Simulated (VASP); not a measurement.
# CdPd3 (Pm-3m) in VASP: single point with PBEsol

Aim: the single point of CdPd3 with PBEsol.

Everything below comes from runs of VASP 6.6.1. Logs are shortened: lines on timing, memory, paths and dates and some standing lists are left out, and cuts for length are marked.

## 1. The cell of the first run

Symmetry: Pm-3m, No. 221, cubic system. Conventional cell: a = 3.997 Å, b = 3.997 Å, c = 3.997 Å, α = 90.00°, β = 90.00°, γ = 90.00°. Within 3.7 Å of Cd (site symmetry m-3m) lie 12 Pd at 2.83 Å. Pd (site symmetry 4/mmm) has 4 Cd at 2.83 Å and 8 Pd at 2.83 Å within 3.7 Å.

## 2. Single point, PBEsol

Contents of INCAR:

```
SYSTEM = CdPd3
PREC     = Accurate       ! precision mode
ENCUT    = 520            ! plane-wave cutoff, eV
EDIFF    = 1E-7           ! SCF threshold, eV
ISMEAR   = -1             ! smearing method
SIGMA    = 0.05           ! smearing width, eV
LREAL    = .False.        ! projectors in reciprocal space
LASPH    = .True.         ! aspherical terms in the spheres
NELM     = 80             ! most SCF steps
ALGO     = Normal         ! electronic algorithm
ISIF     = 2              ! what is computed and relaxed
LWAVE    = .False.        ! write WAVECAR
LCHARG   = .False.        ! write CHGCAR
GGA      = PS             ! functional
NBANDS   = 29             ! bands
```

Contents of KPOINTS:

```
Automatic mesh
0
Gamma
  6 6 6
  0 0 0
```

Contents of POSCAR:

```
CdPd3
1.0
    3.9969730000      0.0000000000      0.0000000000
    0.0000000000      3.9969730000      0.0000000000
    0.0000000000      0.0000000000      3.9969730000
Cd Pd
1 3
Direct
    0.0000000000      0.0000000000      0.0000000000
    0.0000000000      0.5000000000      0.5000000000
    0.5000000000      0.0000000000      0.5000000000
    0.5000000000      0.5000000000      0.0000000000
```

Potentials or basis: VASP PAW PBE potentials, release 64 (Cd, Pd).

Run with:

```bash
> cat potpaw_PBE.64/Cd/POTCAR potpaw_PBE.64/Pd/POTCAR > POTCAR
> mpirun -np 1 vasp_std > vasp.out
```

OUTCAR:

```text
SYSTEM = CdPd3
   PREC = Accurate
   ENCUT = 520
   EDIFF = 1E-7
   ISMEAR = -1
   LREAL = .False.
   LASPH = .True.
   NELM = 80
   ISIF = 2
   GGA = PS

 ion  position               nearest neighbor table
   1  0.000  0.000  0.000-   2 2.83   3 2.83   4 2.83   2 2.83   3 2.83   2 2.83   4 2.83   2 2.83
                             3 2.83   4 2.83   3 2.83   4 2.83
   2  0.000  0.500  0.500-   1 2.83   3 2.83   4 2.83   1 2.83   4 2.83   1 2.83   3 2.83   1 2.83
                             3 2.83   4 2.83   4 2.83   3 2.83
   3  0.500  0.000  0.500-   1 2.83   2 2.83   4 2.83   1 2.83   4 2.83   2 2.83   4 2.83   4 2.83
                             1 2.83   2 2.83   1 2.83   2 2.83
   4  0.500  0.500  0.000-   1 2.83   2 2.83   3 2.83   2 2.83   3 2.83   1 2.83   3 2.83   3 2.83
                             1 2.83   2 2.83   2 2.83   1 2.83

  LATTYP: Found a simple cubic cell.
 ALAT       =     3.9969730000

  Lattice vectors:

 A1 = (   3.9969730000,   0.0000000000,   0.0000000000)
 A2 = (   0.0000000000,   3.9969730000,   0.0000000000)
 A3 = (   0.0000000000,   0.0000000000,   3.9969730000)

Analysis of symmetry for initial positions (statically):
=====================================================================
 Subroutine PRICEL returns:
 Original cell was already a primitive cell.

 Routine SETGRP: Setting up the symmetry group for a
 simple cubic supercell.

 Subroutine GETGRP returns: Found 48 space group operations
 (whereof 48 operations were pure point group operations)
 out of a pool of 48 trial point group operations.

The static configuration has the point symmetry O_h .

Analysis of symmetry for dynamics (positions and initial velocities):
=====================================================================
 Subroutine PRICEL returns:
 Original cell was already a primitive cell.

 Routine SETGRP: Setting up the symmetry group for a
 simple cubic supercell.

 Subroutine GETGRP returns: Found 48 space group operations
 (whereof 48 operations were pure point group operations)
 out of a pool of 48 trial point group operations.

The dynamic configuration has the point symmetry O_h .

 Subroutine INISYM returns: Found 48 space group operations
 (whereof 48 operations are pure point group operations),
 and found     1 'primitive' translations

----------------------------------------------------------------------------------------

                                     Primitive cell

  volume of cell :      63.8548

  direct lattice vectors                    reciprocal lattice vectors
     3.996973000  0.000000000  0.000000000     0.250189331  0.000000000  0.000000000
     0.000000000  3.996973000  0.000000000     0.000000000  0.250189331  0.000000000
     0.000000000  0.000000000  3.996973000     0.000000000  0.000000000  0.250189331

  length of vectors
     3.996973000  3.996973000  3.996973000     0.250189331  0.250189331  0.250189331

  position of ions in fractional coordinates (direct lattice)
     0.000000000  0.000000000  0.000000000
     0.000000000  0.500000000  0.500000000
     0.500000000  0.000000000  0.500000000
     0.500000000  0.500000000  0.000000000

  ion indices of the primitive-cell ions
   primitive index   ion index
                 1           1
                 2           2
                 3           3
                 4           4

----------------------------------------------------------------------------------------

 KPOINTS: Automatic mesh

Automatic generation of k-mesh.
 Grid dimensions read from file:
 generate k-points for:    6    6    6

 Generating k-lattice:

  Cartesian coordinates                     Fractional coordinates (reciprocal lattice)
     0.041698222  0.000000000  0.000000000     0.166666667  0.000000000  0.000000000
     0.000000000  0.041698222  0.000000000     0.000000000  0.166666667  0.000000000
     0.000000000  0.000000000  0.041698222     0.000000000  0.000000000  0.166666667

  Length of vectors
     0.041698222  0.041698222  0.041698222

  Shift w.r.t. Gamma in fractional coordinates (k-lattice)
     0.000000000  0.000000000  0.000000000

 Subroutine IBZKPT returns following result:
 ===========================================

 Found     20 irreducible k-points:

 Following reciprocal coordinates:
            Coordinates               Weight
  0.000000  0.000000  0.000000      1.000000
  0.166667  0.000000  0.000000      6.000000
  0.333333  0.000000  0.000000      6.000000
  0.500000  0.000000  0.000000      3.000000
  0.166667  0.166667  0.000000     12.000000
  0.333333  0.166667  0.000000     24.000000
[... 12 lines left out ...]
  0.500000  0.500000  0.333333      6.000000
  0.500000  0.500000  0.500000      1.000000
   k-points           NKPTS =     20   k-points in BZ     NKDIM =     20   number of bands    NBANDS=     29
   number of dos      NEDOS =    301   number of ions     NIONS =      4
   total plane-waves  NPLWV =  27000
   dimension x,y,z NGX =    30 NGY =   30 NGZ =   30
   dimension x,y,z NGXF=    60 NGYF=   60 NGZF=   60
   ions per type =               1   3
   NGX,Y,Z   is equivalent  to a cutoff of  12.48, 12.48, 12.48 a.u.
   NGXF,Y,Z  is equivalent  to a cutoff of  24.96, 24.96, 24.96 a.u.
 SYSTEM =  CdPd3
   PREC   = accura    normal or accurate (medium, high low for compatibility)
   ISTART =      0    job   : 0-new  1-cont  2-samecut
   ICHARG =      2    charge: 1-file 2-atom 10-const
   ISPIN  =      1    spin polarized calculation?
   LNONCOLLINEAR =      F non collinear calculations
   LSORBIT =      F    spin-orbit coupling
   LASPH  =      T    aspherical Exc in radial PAW
   ENCUT  =  520.0 eV  38.22 Ry    6.18 a.u.   7.43  7.43  7.43*2*pi/ulx,y,z
   NELM   =     80;   NELMIN=  2; NELMDL= -5     # of ELM steps
   EDIFF  = 0.1E-06   stopping-criterion for ELM
   LREAL  =      F    real-space projection
   EDIFFG = 0.1E-05   stopping-criterion for IOM
   NSW    =      0    number of steps for IOM
   IBRION =     -1    ionic relax: 0-MD 1-quasi-New 2-CG
   NFREE  =      0    steps in history (QN), initial steepest desc. (CG)
   ISIF   =      2    stress and relaxation
   ISYM   =      2    0-nonsym 1-usesym 2-fastsym
   POTIM  = 0.5000    time-step for ionic-motion
   TEBEG  =    0.0;   TEEND  =   0.0 temperature during run
   PSTRESS=    0.0 pullay stress
   NELECT =      42.0000    total number of electrons
   NUPDOWN=      -1.0000    fix difference up-down
   EMIN   =  10.00;   EMAX   =-10.00  energy-range for DOS
   EFERMI =   0.00;   METHOD = LEGACY
   ISMEAR =    -1;   SIGMA  =   0.05  broadening in eV -4-tet -1-fermi 0-gaus
   EFERMI_NEDOS =   21; number of points for ismear=-14 and -15
   IALGO  =     38    algorithm
   IMIX   =      4    mixing-type and parameters
     AMIX     =   0.40;   BMIX     =  1.00
     AMIX_MAG =   1.60;   BMIX_MAG =  1.00
  volume/ion in A,a.u.               =      15.96       107.73
  Fermi-wavevector in a.u.,A,eV,Ry     =   1.423727  2.690454 27.578989  2.026998
  Thomas-Fermi vector in A             =   2.544294
   LORBIT       =      0    0 simple, 1 ext, 2 COOP (PROOUT), +10 PAW based schemes
   GGA     = PS    functional components
   LHFCALC =     F    Hartree Fock is set to
   AEXX    =    0.0000 exact exchange contribution
   IVDW    =     0    specifies the selected vdW correction
   LEPSILON=     F    determine dielectric tensor
   LRPA    =     F    only Hartree local field effects (RPA)
 non-spin polarized calculation
  energy-cutoff  :      520.00
  volume of cell :       63.85
 maximum number of plane-waves:      1743
 NGX is ok and might be reduce to    30
   NGX = 15   NGY = 15   NGZ = 15

 number of electron      41.9999972 magnetization

 Free energy of the ion-electron system (eV)
  ---------------------------------------------------
  ext. energy  EPLUGINS =         0.00000000
  ---------------------------------------------------
  free energy    TOTEN  =       -19.99243100 eV

  energy without entropy =      -19.94578245  energy(sigma->0) =      -19.96910673

 E-fermi :   7.2787     XC(G=0): -12.8788

 val. band max:        7.2781666446   @ k =   0.5000   0.3333   0.3333
 cond. band min:       7.2891493478   @ k =   0.3333   0.3333   0.3333
 fundamental gap:      0.0109827031
 Fermi energy:         7.2786955540

 k-point     1 :       0.0000    0.0000    0.0000
  band No.  band energies     occupation
      1      -1.1021      2.00000
      2      -1.1021      2.00000
      3      -0.9139      2.00000
      4      -0.9139      2.00000
      5      -0.9139      2.00000
      6      -0.4083      2.00000
[... 21 lines left out ...]
     28      18.6188      0.00000
     29      18.6188      0.00000

 k-point     2 :       0.1667    0.0000    0.0000
  band No.  band energies     occupation
      1      -1.0540      2.00000
      2      -1.0165      2.00000
      3      -0.8958      2.00000
      4      -0.8680      2.00000
      5      -0.8680      2.00000
      6      -0.0996      2.00000
[... 21 lines left out ...]
     28      18.2480      0.00000
     29      18.2480      0.00000

 k-point     3 :       0.3333    0.0000    0.0000
  band No.  band energies     occupation
      1      -0.9572      2.00000
      2      -0.8591      2.00000
      3      -0.8461      2.00000
      4      -0.7704      2.00000
      5      -0.7704      2.00000
      6       0.8029      2.00000
[... 21 lines left out ...]
     28      16.6072      0.00000
     29      17.5050      0.00000

 k-point     4 :       0.5000    0.0000    0.0000
  band No.  band energies     occupation
      1      -0.9084      2.00000
      2      -0.8404      2.00000
      3      -0.7589      2.00000
      4      -0.7182      2.00000
      5      -0.7182      2.00000
      6       2.0213      2.00000
[... 21 lines left out ...]
     28      16.6192      0.00000
     29      16.7065      0.00000

 k-point     5 :       0.1667    0.1667    0.0000
  band No.  band energies     occupation
      1      -1.0035      2.00000
      2      -0.9468      2.00000
      3      -0.8638      2.00000
      4      -0.8441      2.00000
      5      -0.8440      2.00000
      6       0.2058      2.00000
[... 21 lines left out ...]
     28      17.6321      0.00000
     29      18.5891      0.00000
[... 382 lines left out ...]
     28      16.9637      0.00000
     29      21.9891      0.00000

 k-point    18 :       0.5000    0.3333    0.3333
  band No.  band energies     occupation
      1      -0.9488      2.00000
      2      -0.9433      2.00000
      3      -0.9231      2.00000
      4      -0.6292      2.00000
      5      -0.5552      2.00000
      6       1.9448      2.00000
[... 21 lines left out ...]
     28      15.4372      0.00000
     29      22.3056      0.00000

 k-point    19 :       0.5000    0.5000    0.3333
  band No.  band energies     occupation
      1      -1.0122      2.00000
      2      -0.9641      2.00000
      3      -0.9641      2.00000
      4      -0.6077      2.00000
      5      -0.5367      2.00000
      6       1.8048      2.00000
[... 21 lines left out ...]
     28      13.9765      0.00000
     29      22.6770      0.00000

 k-point    20 :       0.5000    0.5000    0.5000
  band No.  band energies     occupation
      1      -1.0354      2.00000
      2      -1.0354      2.00000
      3      -1.0354      2.00000
      4      -0.5577      2.00000
      5      -0.5577      2.00000
      6       1.6367      2.00000
[... 21 lines left out ...]
     28      13.0692      0.00000
     29      23.2661      0.00000

------------------------ aborting loop because EDIFF is reached ----------------------------------------

  FORCE on cell =-STRESS in cart. coord.  units (eV):
  Direction    XX          YY          ZZ          XY          YZ          ZX
  --------------------------------------------------------------------------------------
  -------------------------------------------------------------------------------------
  Total       -1.7459999     -1.7459999     -1.7459999     -0.0000000     -0.0000000      0.0000000
  in kB      -43.8087802    -43.8087802    -43.8087802     -0.0000000     -0.0000000      0.0000000
  external PRESSURE =     -43.8087802 kB  Pullay stress =       0.0000000 kB

 VOLUME and BASIS-vectors are now :
 -----------------------------------------------------------------------------
  energy-cutoff  :      520.00
  volume of cell :       63.85
      direct lattice vectors                 reciprocal lattice vectors
     3.996973000  0.000000000  0.000000000     0.250189331  0.000000000  0.000000000
     0.000000000  3.996973000  0.000000000     0.000000000  0.250189331  0.000000000
     0.000000000  0.000000000  3.996973000     0.000000000  0.000000000  0.250189331

 POSITION                                       TOTAL-FORCE (eV/Angst)
 -----------------------------------------------------------------------------------
      0.00000      0.00000      0.00000         0.000000      0.000000      0.000000
      0.00000      1.99849      1.99849         0.000000      0.000000      0.000000
      1.99849      0.00000      1.99849         0.000000      0.000000      0.000000
      1.99849      1.99849      0.00000         0.000000      0.000000      0.000000
 -----------------------------------------------------------------------------------
    total drift:                                0.000000      0.000000     -0.000000

  FREE ENERGIE OF THE ION-ELECTRON SYSTEM (eV)
  ---------------------------------------------------
  free  energy   TOTEN  =       -19.9924310046 eV

  energy  without entropy=      -19.9457824532  energy(sigma->0) =      -19.96910673
```

It took 44 s on 1 thread of AMD EPYC 7R13, shared host; peak memory 0.15 GiB.

What came out:

* Free energy: -19.9924 eV
* Pressure: -4.4 GPa
* Band gap on the k mesh: zero (bands 21 and 22 overlap by 0.54 eV)

Caveat: the cell stands under tension; the PAW data sets were made with another functional, which shifts forces and pressure a little.
